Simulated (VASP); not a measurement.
# Ru9CO in VASP: single point with RPBE

Aim: the single point of Ru9CO with RPBE.

All numbers are computed with VASP 6.6.1; they aren't measurements. Logs are shortened: lines on timing, memory, paths and dates and some standing lists are left out, and cuts for length are marked.

## 1. The cell of the first run

The cell holds a slab with vacuum, 11 atoms: a = 4.734 Å, b = 4.734 Å, c = 24.467 Å, α = 90.00°, β = 90.00°, γ = 120.00°.

## 2. Single point, RPBE

INCAR reads:

```
SYSTEM = Ru9CO
ALGO = Normal
DIPOL = 0.5 0.5 0.465
EDIFF = 1E-7
ENCUT = 520
GGA = RP
IDIPOL = 3
ISIF = 2
ISMEAR = 0
LASPH = .TRUE.
LCHARG = .FALSE.
LDIPOL = .TRUE.
LREAL = .FALSE.
LWAVE = .FALSE.
NBANDS = 79
NELM = 100
PREC = Accurate
SIGMA = 0.1
```

KPOINTS reads:

```
k-points
0
G
  6 6 1
  0 0 0
```

POSCAR reads:

```
Ru9CO
1.0
    4.7342022813      0.0000000000      0.0000000000
   -2.3671011406      4.0999394423      0.0000000000
    0.0000000000      0.0000000000     24.4665232768
Ru C O
9 1 1
Direct
    0.3333333333      0.3333333333      0.3474134802
    0.6666666667      0.0000000000      0.3474134802
    0.0000000000      0.6666666667      0.3474134802
    0.6666666667      0.6672147820      0.4331632610
   -0.0011569795      0.3334269348      0.4313041119
    0.3344903128      0.0012505810      0.4313041119
    0.3386544240      0.3387084045      0.5194689593
    0.6666666667      0.0003055780      0.5173467496
   -0.0053210907      0.6667206471      0.5194689593
    0.6666666667      0.5108178219      0.5844474106
    0.6666666667      0.5180908649      0.6327546306
```

Potentials or basis: VASP PAW PBE potentials, release 64 (Ru_pv, C, O).

Run with:

```sh
cat potpaw_PBE.64/Ru_pv/POTCAR potpaw_PBE.64/C/POTCAR potpaw_PBE.64/O/POTCAR > POTCAR
mpirun -np 1 vasp_std > vasp.out
```

OUTCAR:

```text
SYSTEM = Ru9CO
   EDIFF = 1E-7
   ENCUT = 520
   GGA = RP
   ISIF = 2
   ISMEAR = 0
   LASPH = .TRUE.
   LREAL = .FALSE.
   NELM = 100
   PREC = Accurate

 ion  position               nearest neighbor table
   1  0.333  0.333  0.347-   6 2.59   5 2.59   4 2.63   2 2.73   3 2.73   3 2.73   2 2.73   3 2.73
                             2 2.73
   2  0.667  0.000  0.347-   5 2.59   6 2.59   4 2.62   3 2.73   1 2.73   1 2.73   3 2.73   1 2.73
                             3 2.73
   3  0.000  0.667  0.347-   5 2.59   6 2.59   4 2.63   2 2.73   1 2.73   1 2.73   2 2.73   1 2.73
                             2 2.73
   4  0.667  0.667  0.433-   8 2.59   9 2.62   7 2.62   2 2.62   3 2.63   1 2.63   5 2.73   6 2.73
                             5 2.73   6 2.73   6 2.74   5 2.74
   5  0.999  0.333  0.431-   3 2.59   2 2.59   1 2.59   8 2.63   9 2.68   7 2.68   6 2.72   4 2.73
                             4 2.73   6 2.74   6 2.74   4 2.74
   6  0.334  0.001  0.431-   1 2.59   2 2.59   3 2.59   8 2.63   7 2.68   9 2.68   5 2.72   4 2.73
                             4 2.73   5 2.74   5 2.74   4 2.74
   7  0.339  0.339  0.519-  10 2.08   4 2.62   6 2.68   5 2.68   9 2.69   8 2.71   8 2.73   9 2.76
                             9 2.76   8 2.76
   8  0.667  0.000  0.517-   4 2.59   5 2.63   6 2.63   9 2.71   7 2.71   9 2.73   7 2.73   7 2.76
                             9 2.76
   9  0.995  0.667  0.519-  10 2.08   4 2.62   5 2.68   6 2.68   7 2.69   8 2.71   8 2.73   7 2.76
                             7 2.76   8 2.76
  10  0.667  0.511  0.584-  11 1.18   9 2.08   7 2.08
  11  0.667  0.518  0.633-  10 1.18

  LATTYP: Found a hexagonal cell.
 ALAT       =     4.7342022813
 C/A-ratio  =     5.1680350401

  Lattice vectors:

 A1 = (   4.7342022813,   0.0000000000,   0.0000000000)
 A2 = (  -2.3671011406,   4.0999394423,   0.0000000000)
 A3 = (   0.0000000000,   0.0000000000,  24.4665232768)

Analysis of symmetry for initial positions (statically):
=====================================================================
 Subroutine PRICEL returns:
 Original cell was already a primitive cell.

 Routine SETGRP: Setting up the symmetry group for a
 hexagonal supercell.

 Subroutine GETGRP returns: Found  2 space group operations
 (whereof  1 operations were pure point group operations)
 out of a pool of 24 trial point group operations.

The static configuration has the point symmetry C_1 .
 The point group associated with its full space group is C_1h.

Analysis of symmetry for dynamics (positions and initial velocities):
=====================================================================
 Subroutine PRICEL returns:
 Original cell was already a primitive cell.

 Routine SETGRP: Setting up the symmetry group for a
 hexagonal supercell.

 Subroutine GETGRP returns: Found  2 space group operations
 (whereof  1 operations were pure point group operations)
 out of a pool of 24 trial point group operations.

The dynamic configuration has the point symmetry C_1 .
 The point group associated with its full space group is C_1h.

 Subroutine INISYM returns: Found  2 space group operations
 (whereof  1 operations are pure point group operations),
 and found     1 'primitive' translations

----------------------------------------------------------------------------------------

                                     Primitive cell

  volume of cell :     474.8938

  direct lattice vectors                    reciprocal lattice vectors
     4.734202281  0.000000000  0.000000000     0.211228828  0.121953021  0.000000000
    -2.367101141  4.099939442  0.000000000     0.000000000  0.243906042  0.000000000
     0.000000000  0.000000000 24.466523277     0.000000000  0.000000000  0.040872174

  length of vectors
     4.734202281  4.734202281 24.466523277     0.243906042  0.243906042  0.040872174

  position of ions in fractional coordinates (direct lattice)
     0.333333333  0.333333333  0.347413480
     0.666666667  0.000000000  0.347413480
     0.000000000  0.666666667  0.347413480
     0.666666667  0.667214782  0.433163261
     0.998843020  0.333426935  0.431304112
     0.334490313  0.001250581  0.431304112
     0.338654424  0.338708404  0.519468959
     0.666666667  0.000305578  0.517346750
[... 36 lines left out ...]
  Shift w.r.t. Gamma in fractional coordinates (k-lattice)
     0.000000000  0.000000000  0.000000000

 Subroutine IBZKPT returns following result:
 ===========================================

 Found     13 irreducible k-points:

 Following reciprocal coordinates:
            Coordinates               Weight
  0.000000  0.000000  0.000000      1.000000
  0.166667  0.000000  0.000000      2.000000
  0.000000  0.166667  0.000000      4.000000
  0.333333  0.000000  0.000000      2.000000
  0.000000  0.333333  0.000000      4.000000
  0.500000  0.000000  0.000000      1.000000
  0.000000  0.500000  0.000000      2.000000
  0.166667  0.166667  0.000000      4.000000
 -0.166667  0.333333  0.000000      2.000000
  0.333333  0.166667  0.000000      4.000000
 -0.166667  0.500000  0.000000      4.000000
  0.500000  0.333333  0.000000      4.000000
  0.333333  0.333333  0.000000      2.000000
   k-points           NKPTS =     13   k-points in BZ     NKDIM =     13   number of bands    NBANDS=     79
   number of dos      NEDOS =    301   number of ions     NIONS =     11
   total plane-waves  NPLWV = 248832
   dimension x,y,z NGX =    36 NGY =   36 NGZ =  192
   dimension x,y,z NGXF=    72 NGYF=   72 NGZF=  384
   ions per type =               9   1   1
   NGX,Y,Z   is equivalent  to a cutoff of  12.64, 12.64, 13.05 a.u.
   NGXF,Y,Z  is equivalent  to a cutoff of  25.28, 25.28, 26.09 a.u.
 SYSTEM =  Ru9CO
   PREC   = accura    normal or accurate (medium, high low for compatibility)
   ISTART =      0    job   : 0-new  1-cont  2-samecut
   ICHARG =      2    charge: 1-file 2-atom 10-const
   ISPIN  =      1    spin polarized calculation?
   LNONCOLLINEAR =      F non collinear calculations
   LSORBIT =      F    spin-orbit coupling
   LASPH  =      T    aspherical Exc in radial PAW
   ENCUT  =  520.0 eV  38.22 Ry    6.18 a.u.   8.80  8.80 45.49*2*pi/ulx,y,z
   NELM   =    100;   NELMIN=  2; NELMDL= -5     # of ELM steps
   EDIFF  = 0.1E-06   stopping-criterion for ELM
   LREAL  =      F    real-space projection
   EDIFFG = 0.1E-05   stopping-criterion for IOM
   NSW    =      0    number of steps for IOM
   IBRION =     -1    ionic relax: 0-MD 1-quasi-New 2-CG
   NFREE  =      0    steps in history (QN), initial steepest desc. (CG)
   ISIF   =      2    stress and relaxation
   ISYM   =      2    0-nonsym 1-usesym 2-fastsym
   POTIM  = 0.5000    time-step for ionic-motion
   TEBEG  =    0.0;   TEEND  =   0.0 temperature during run
   PSTRESS=    0.0 pullay stress
   NELECT =     136.0000    total number of electrons
   NUPDOWN=      -1.0000    fix difference up-down
   EMIN   =  10.00;   EMAX   =-10.00  energy-range for DOS
   EFERMI =   0.00;   METHOD = LEGACY
   ISMEAR =     0;   SIGMA  =   0.10  broadening in eV -4-tet -1-fermi 0-gaus
   EFERMI_NEDOS =   21; number of points for ismear=-14 and -15
   IALGO  =     38    algorithm
   IMIX   =      4    mixing-type and parameters
     AMIX     =   0.40;   BMIX     =  1.00
     AMIX_MAG =   1.60;   BMIX_MAG =  1.00
  volume/ion in A,a.u.               =      43.17       291.34
  Fermi-wavevector in a.u.,A,eV,Ry     =   1.079085  2.039175 15.842954  1.164424
  Thomas-Fermi vector in A             =   2.215041
   LORBIT       =      0    0 simple, 1 ext, 2 COOP (PROOUT), +10 PAW based schemes
   GGA     = RP    functional components
   LHFCALC =     F    Hartree Fock is set to
   AEXX    =    0.0000 exact exchange contribution
   IVDW    =     0    specifies the selected vdW correction
   LEPSILON=     F    determine dielectric tensor
   LRPA    =     F    only Hartree local field effects (RPA)
 non-spin polarized calculation
 Gauss-broadening in eV      SIGMA  =   0.10
  energy-cutoff  :      520.00
  volume of cell :      474.89
 maximum number of plane-waves:     12853
 NGX is ok and might be reduce to    36
   NGX = 17   NGY = 17   NGZ = 91

 dipolmoment           0.000000      0.000000     -0.025442 electrons x Angstroem

 number of electron     136.0000016 magnetization

 dipolmoment           0.000000      0.000000      0.149322 electrons x Angstroem

 Free energy of the ion-electron system (eV)
  ---------------------------------------------------
  ext. energy  EPLUGINS =         0.00000000
  ---------------------------------------------------
  free energy    TOTEN  =       -87.37545854 eV

  energy without entropy =      -87.32835825  energy(sigma->0) =      -87.35190839

 E-fermi :  -0.3632     XC(G=0):  -4.8586

 val. band max:       -0.3634390006   @ k =   0.0000   0.3333   0.0000
 cond. band min:      -0.3581965111   @ k =   0.3333   0.0000   0.0000
 fundamental gap:      0.0052424894
 Fermi energy:        -0.3631711622

 k-point     1 :       0.0000    0.0000    0.0000
  band No.  band energies     occupation
      1     -43.9667      2.00000
      2     -43.8816      2.00000
      3     -43.8803      2.00000
      4     -43.7857      2.00000
      5     -43.7856      2.00000
      6     -43.7650      2.00000
[... 1055 lines left out ...]
     78       0.5504      0.00000
     79       0.5949      0.00000

------------------------ aborting loop because EDIFF is reached ----------------------------------------

 vacuum level on the upper side and lower side of the slab       (xc-potential included)         0.612        -0.751

  FORCE on cell =-STRESS in cart. coord.  units (eV):
  Direction    XX          YY          ZZ          XY          YZ          ZX
  --------------------------------------------------------------------------------------
  -------------------------------------------------------------------------------------
  Total       -5.7182850     -5.2672833      0.7711764     -0.3905790      0.0002964     -0.0001737
  in kB      -19.2921161    -17.7705449      2.6017635     -1.3177193      0.0010000     -0.0005860
  external PRESSURE =     -11.4869658 kB  Pullay stress =       0.0000000 kB

 VOLUME and BASIS-vectors are now :
 -----------------------------------------------------------------------------
  energy-cutoff  :      520.00
  volume of cell :      474.89
      direct lattice vectors                 reciprocal lattice vectors
     4.734202281  0.000000000  0.000000000     0.211228828  0.121953021  0.000000000
    -2.367101141  4.099939442  0.000000000     0.000000000  0.243906042  0.000000000
     0.000000000  0.000000000 24.466523277     0.000000000  0.000000000  0.040872174

 POSITION                                       TOTAL-FORCE (eV/Angst)
 -----------------------------------------------------------------------------------
      0.78903      1.36665      8.50000        -0.104913     -0.008086     -0.001842
      3.15613      0.00000      8.50000         0.045085     -0.078089     -0.036760
     -1.57807      2.73329      8.50000         0.059459      0.086815     -0.001842
      1.57677      2.73554     10.59800        -0.000415      0.000718      0.004479
      3.93947      1.36703     10.55251        -0.000432      0.002650      0.010030
      1.58058      0.00513     10.55251        -0.002079      0.001699      0.010030
      0.80150      1.38868     12.70960         0.001528     -0.005658      0.001174
      3.15541      0.00125     12.65768        -0.003496      0.006055      0.012637
      3.13082      2.73351     12.70960         0.004136     -0.004152      0.001174
      1.94698      2.09432     14.29940         0.010357     -0.017939     -0.670145
      1.92976      2.12414     15.48131        -0.009231      0.015988      0.671066
 -----------------------------------------------------------------------------------
    total drift:                                0.000301     -0.000523      0.000418

  FREE ENERGIE OF THE ION-ELECTRON SYSTEM (eV)
  ---------------------------------------------------
  free  energy   TOTEN  =       -87.3754585351 eV

  energy  without entropy=      -87.3283582464  energy(sigma->0) =      -87.35190839

 vacuum level on the upper side and lower side of the slab         5.810         4.419
```

It took 38 min on 1 thread of AMD EPYC 7R43 (Zen 3), shared host; peak memory 0.72 GiB.

Results:

* Free energy: -87.3755 eV
* Largest force: 0.671 eV/Å
* Band gap on the k mesh: zero (bands 68 and 69 overlap by 0.40 eV)

Forces on the atoms (eV/Å):
```
Ru  -0.105 -0.008 -0.002
Ru   0.045 -0.078 -0.037
Ru   0.059  0.087 -0.002
Ru   0.000  0.001  0.004
Ru   0.000  0.003  0.010
Ru  -0.002  0.002  0.010
Ru   0.002 -0.006  0.001
Ru  -0.003  0.006  0.013
Ru   0.004 -0.004  0.001
C    0.010 -0.018 -0.670
O   -0.009  0.016  0.671
```

Levels at points of the mesh, in eV from the Fermi level:
```csv
k point,band 65,band 66,band 67,band 68,band 69,band 70,band 71,band 72
"(0.00, 0.00, 0.00)",-0.96,-0.74,-0.69,-0.21,0.29,0.47,0.49,0.54
"(0.50, 0.00, 0.00)",-0.39,-0.27,0.04,0.29,0.36,0.42,0.50,0.52
"(0.00, 0.50, 0.00)",-0.43,-0.14,0.06,0.19,0.36,0.39,0.41,0.60
```

Caveat: the PAW data sets were made with another functional, which shifts forces and pressure a little.
